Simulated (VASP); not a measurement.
Runs of VASP 6.6.1 on AlOs. Symmetry: Pm-3m, No. 221, cubic system. Conventional cell: a = 2.998 Å, b = 2.998 Å, c = 2.998 Å, α = 90.00°, β = 90.00°, γ = 90.00°. Around Os (site symmetry m-3m) lie 8 Al at 2.60 Å. Around Al (site symmetry m-3m) lie 8 Os at 2.60 Å. The cell comes from a database or a generator and needn't be the stable form of this composition.

| task | level | cell | k mesh | cutoff (eV) | optimiser | gap on the mesh (eV) | pressure (GPa) | relaxed volume (Å³/atom) |
| --- | --- | --- | --- | --- | --- | --- | --- | --- |
| relaxation of cell and atoms | r2SCAN+D4 | relaxed | 9 × 9 × 9 | 600 | - | none | 0.0 | 13.37 |
| relaxation of the atoms | r2SCAN | atoms relaxed from: atoms moved at random, drawn with an rms of 0.05 Å | 9 × 9 × 9 | 520 | LBFGS | none | -0.3 | - |
| relaxation of cell and atoms | TPSS | relaxed | 9 × 9 × 9 | 600 | - | none | 0.0 | (a) |
| relaxation of cell and atoms | r2SCAN | relaxed | 9 × 9 × 9 | 600 | - | none | 0.0 | 13.46 |

Alike in all rows: potentials or basis VASP PAW PBE potentials, release 64 (Os, Al); no spin polarisation; smearing methfessel-paxton 0.1 eV.

Question: Estimate the missing entries.

Answer: (a) 13.57.

Caveats: the PAW data sets were made with another functional, which shifts forces and pressure a little; pairwise dispersion overbinds metals, which lowers pressure and volume (some runs).

A k mesh can miss the band edges, and the runs leave out spin-orbit coupling on Os.

A gap of «none» marks a metal or a gap under the smearing width.

Wall-clock times with 2 atoms in the input: r2SCAN cell relaxation, 1.7 min; TPSS cell relaxation, 2 min; r2SCAN+D4 cell relaxation, 2 min; r2SCAN relaxation, 13 min. They ran on one MPI rank of AMD EPYC 7R13 (Zen 3). This isn't a like-for-like benchmark. The hosts were shared, so the times are rough.
